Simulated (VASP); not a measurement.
# MgF2 (Sellaite): NMR shieldings, part 5 of 5

Wanted: the shieldings and field gradients at the nuclei of MgF2 (Sellaite). The cell is of the rutile type, one of the forms listed for this formula, which need not be the common one. The start is a cell from a database of measured crystal structures.

VASP 6.6.1, plane waves and PAW; the level of theory is named at each step.

So far. Step 2 (Ground state): The cell has a gap of 7.09 eV on this mesh and a pressure of +3.7 GPa, which holds the misfit of the given cell and coordinates with this functional, and any error of cutoff, mesh and data sets.

## Step 4: Another functional (continued)

Level of this step: chemical shifts by linear response (GIPAW), LDA; plane waves and PAW (Mg, F) (VASP).

Parts of OUTCAR (step 4):

```text
 Found     30 irreducible k-points:

   NELECT =      32.0000    total number of electrons

  Total       -1.9319713     -1.9319713     -2.0567604      0.0000000      0.0000000      0.0000000
  in kB      -47.4136343    -47.4136343    -50.4761561      0.0000000      0.0000000      0.0000000
  external PRESSURE =     -48.4344749 kB  Pullay stress =       0.0000000 kB

 POSITION                                       TOTAL-FORCE (eV/Angst)
 -----------------------------------------------------------------------------------
      2.31250      2.31250      1.52600         0.000000      0.000000      0.000000
      0.00000      0.00000      0.00000         0.000000      0.000000      0.000000
      3.71387      0.91113      1.52600         0.040717     -0.040717      0.000000
      3.22363      3.22363      0.00000        -0.040717     -0.040717      0.000000
      0.91113      3.71387      1.52600        -0.040717      0.040717      0.000000
      1.40137      1.40137      0.00000         0.040717      0.040717     -0.000000
 -----------------------------------------------------------------------------------
    total drift:                                0.000000     -0.000000     -0.000000

 Electric field gradients after diagonalization (V/A^2)
 (convention: |V_zz| > |V_xx| > |V_yy|)
----------------------------------------------------------------------
 ion       V_xx      V_yy      V_zz     asymmetry (V_yy - V_xx)/ V_zz
----------------------------------------------------------------------
   1      -4.913    -1.693     6.606       0.487
   2      -4.913    -1.693     6.606       0.487
   3      32.198    16.324   -48.522       0.327
   4      32.198    16.324   -48.522       0.327
   5      32.198    16.324   -48.522       0.327
   6      32.198    16.324   -48.522       0.327
----------------------------------------------------------------------

  ORBITAL MAGNETIC SUSCEPTIBILITY, excluding core contribution
 -------------------------------------------------------------
  Approximate magnetic susceptibility, pGv (10^-6 cm^3/mole)
     1        -32.246154         -0.000000          0.000000
     2          0.000000        -32.246154          0.000000
     3          0.000000          0.000000        -31.256132
 -------------------------------------------------------------
  Approximate magnetic susceptibility, vGv (10^-6 cm^3/mole)
     1        -35.371519         -0.000000          0.000000
     2         -0.000000        -35.371519          0.000000
     3          0.000000          0.000000        -33.882050

  BDIR labels direction of applied magnetic field (i.e. B0)
  For BDIR==1, B0 along x-axis, etc.
  Induced field listed along cartesian directions for each BDIR
 ------------------------------------------------------------------------------------------
                 EXCLUDING G=0 CONTRIBUTION              INCLUDING G=0 CONTRIBUTION
 ------------------------------------------------------------------------------------------
  ion  BDIR            X           Y           Z                X           Y           Z
          (   iso_shield        span        skew ) (   iso_shield        span        skew )
 ------------------------------------------------------------------------------------------
    1     1     560.6239     -4.5566      0.0000         569.1944     -4.5566      0.0000
          2      -4.5566    560.6239      0.0000          -4.5566    569.1944      0.0000
          3       0.0000      0.0000    569.1110           0.0000      0.0000    577.4706
          (     563.4529     13.0437     -0.3973 ) (     571.9532     12.8328     -0.4203 )

    2     1     560.6239      4.5566      0.0000         569.1944      4.5566      0.0000
          2       4.5566    560.6239      0.0000           4.5566    569.1944      0.0000
          3       0.0000      0.0000    569.1110           0.0000      0.0000    577.4706
          (     563.4529     13.0437     -0.3973 ) (     571.9532     12.8328     -0.4203 )

    3     1     341.5514    -17.9227     -0.0000         350.1220    -17.9227     -0.0000
          2     -17.9227    341.5514      0.0000         -17.9227    350.1220      0.0000
          3       0.0000     -0.0000    338.8483           0.0000     -0.0000    347.2079
          (     340.6504     35.8453      0.1508 ) (     349.1507     35.8453      0.1626 )

    4     1     341.5514     17.9227     -0.0000         350.1220     17.9227     -0.0000
          2      17.9227    341.5514     -0.0000          17.9227    350.1220     -0.0000
          3       0.0000      0.0000    338.8483           0.0000      0.0000    347.2079
          (     340.6504     35.8453      0.1508 ) (     349.1507     35.8453      0.1626 )

    5     1     341.5514    -17.9227     -0.0000         350.1220    -17.9227     -0.0000
          2     -17.9227    341.5514      0.0000         -17.9227    350.1220      0.0000
          3       0.0000     -0.0000    338.8483           0.0000     -0.0000    347.2079
          (     340.6504     35.8453      0.1508 ) (     349.1507     35.8453      0.1626 )

    6     1     341.5514     17.9227     -0.0000         350.1220     17.9227     -0.0000
          2      17.9227    341.5514     -0.0000          17.9227    350.1220     -0.0000
          3       0.0000      0.0000    338.8483           0.0000      0.0000    347.2079
          (     340.6504     35.8453      0.1508 ) (     349.1507     35.8453      0.1626 )
 ------------------------------------------------------------------------------------------

[... 10 parts as in an earlier step ...]

[... 1 further part left out ...]
```

The PAW data sets were made with PBE, though LDA sets exist; this is a small mismatch.

Numbers from this step:

```
free energy (TOTEN)            : -34.83 eV
Fermi energy                   : -1.498 eV
pressure                       : -4.843 GPa
gap on the k-mesh              : 6.772 eV
least direct gap on the k-mesh : 6.772 eV
```

Valence and core; the G = 0 term is that of a spherical sample. NMR shielding, by row:

```
atom  isotropic shielding (ppm)  span (ppm)     skew  isotropic shielding without the G = 0 term (ppm)
 Mg1                        572       12.83  -0.4203                                             563.5
 Mg2                        572       12.83  -0.4203                                             563.5
  F3                      349.2       35.85   0.1626                                             340.6
  F4                      349.2       35.85   0.1626                                             340.6
  F5                      349.2       35.85   0.1626                                             340.6
  F6                      349.2       35.85   0.1626                                             340.6
```

Ordered as |Vzz| ≥ |Vxx| ≥ |Vyy|, the program's way. Electric field gradients, by row:

```csv
atom,Vxx (V/Å²),Vyy (V/Å²),Vzz (V/Å²),asymmetry
Mg1,-4.913,-1.693,6.606,0.487
Mg2,-4.913,-1.693,6.606,0.487
F3,32.2,16.32,-48.52,0.327
F4,32.2,16.32,-48.52,0.327
F5,32.2,16.32,-48.52,0.327
F6,32.2,16.32,-48.52,0.327
```

Against the first shielding run the largest change is -13.0 ppm, on F3.

## Step 5: Summary

This step: chemical shifts by linear response (GIPAW), PBE, LDA; plane waves and PAW (VASP 6.6.1).

No new run; the numbers come from the runs before.

Isotropic shieldings. Cost is wall time times ranks on a shared host. Shieldings by setting:

```
                run  ENCUT (eV)  k mesh  Mg1, Wyckoff letter a (ppm)  F3, Wyckoff letter f (ppm)  cost (core minutes)
first shielding run         560   4x4x8                        577.5                       362.1                21.24
 another functional         560   4x4x8                          572                       349.2                19.97
```

## Step 6: Results

| Quantity | Value |
| --- | --- |
| Mg, isotropic shielding | 577.5 ppm |
| F, isotropic shielding | 362.1 ppm |

**Reading.** At PBE, in the first shielding run, the isotropic shieldings are Mg 577.5 ppm; F 362.1 ppm. In the first shielding run the widest tensor is that of F3, with a span (largest less smallest principal value) of 34.4 ppm. The largest field gradient of that run is Vzz = -48.1 V/Å² at F3. Against the first shielding run, the one with another functional moves the shieldings by at most 13 ppm. Shifts were not obtained, since a shift is the shielding of a reference compound, computed alike, less these values. The G = 0 term is the part set by the sample's shape, taken here for a sphere. No finer mesh was run, so convergence in it isn't shown. VASP's guide advises LASPH and NLSPLINE for shieldings, which this input doesn't set; the effect wasn't tested. Where the functional isn't the one that the data sets were made with, the shieldings hold that mismatch too. The cell is of the rutile type, one of the forms listed for this formula, which need not be the common one. The given cell is kept, although it stands at +3.7 GPa at PBE and ENCUT = 560 eV, which holds the mismatch of the given cell with this functional, any error of the entry itself and any basis-set error.

Measured cost of this study's runs, whether or not they are used above (VASP, MgF2, 6 atoms), all on 2 MPI ranks of AMD EPYC 7R43 (Zen 3), shared host:

| run | level | k-mesh | cutoff | wall time |
| --- | --- | --- | --- | --- |
| SCF | PBE | 4×4×6 | 520 eV | 20 s |
| NMR shieldings and field gradients | PBE | 4×4×8 | 560 eV | 11 min |
| NMR shieldings and field gradients | LDA | 4×4×8 | 560 eV | 10 min |

[Lines on the potential files, build, host, timing and source positions are cut from VASP's logs without a mark.]

[Logs are printed without paths, hosts, clocks, repeated set-up lines and the standing remarks that a program may print on its own settings, such as how far it seeks lower states.]

[Hosts, paths, dates, database ids (printed as entryN), source tags and the programs' standing remarks are cut or masked in the printed files.]
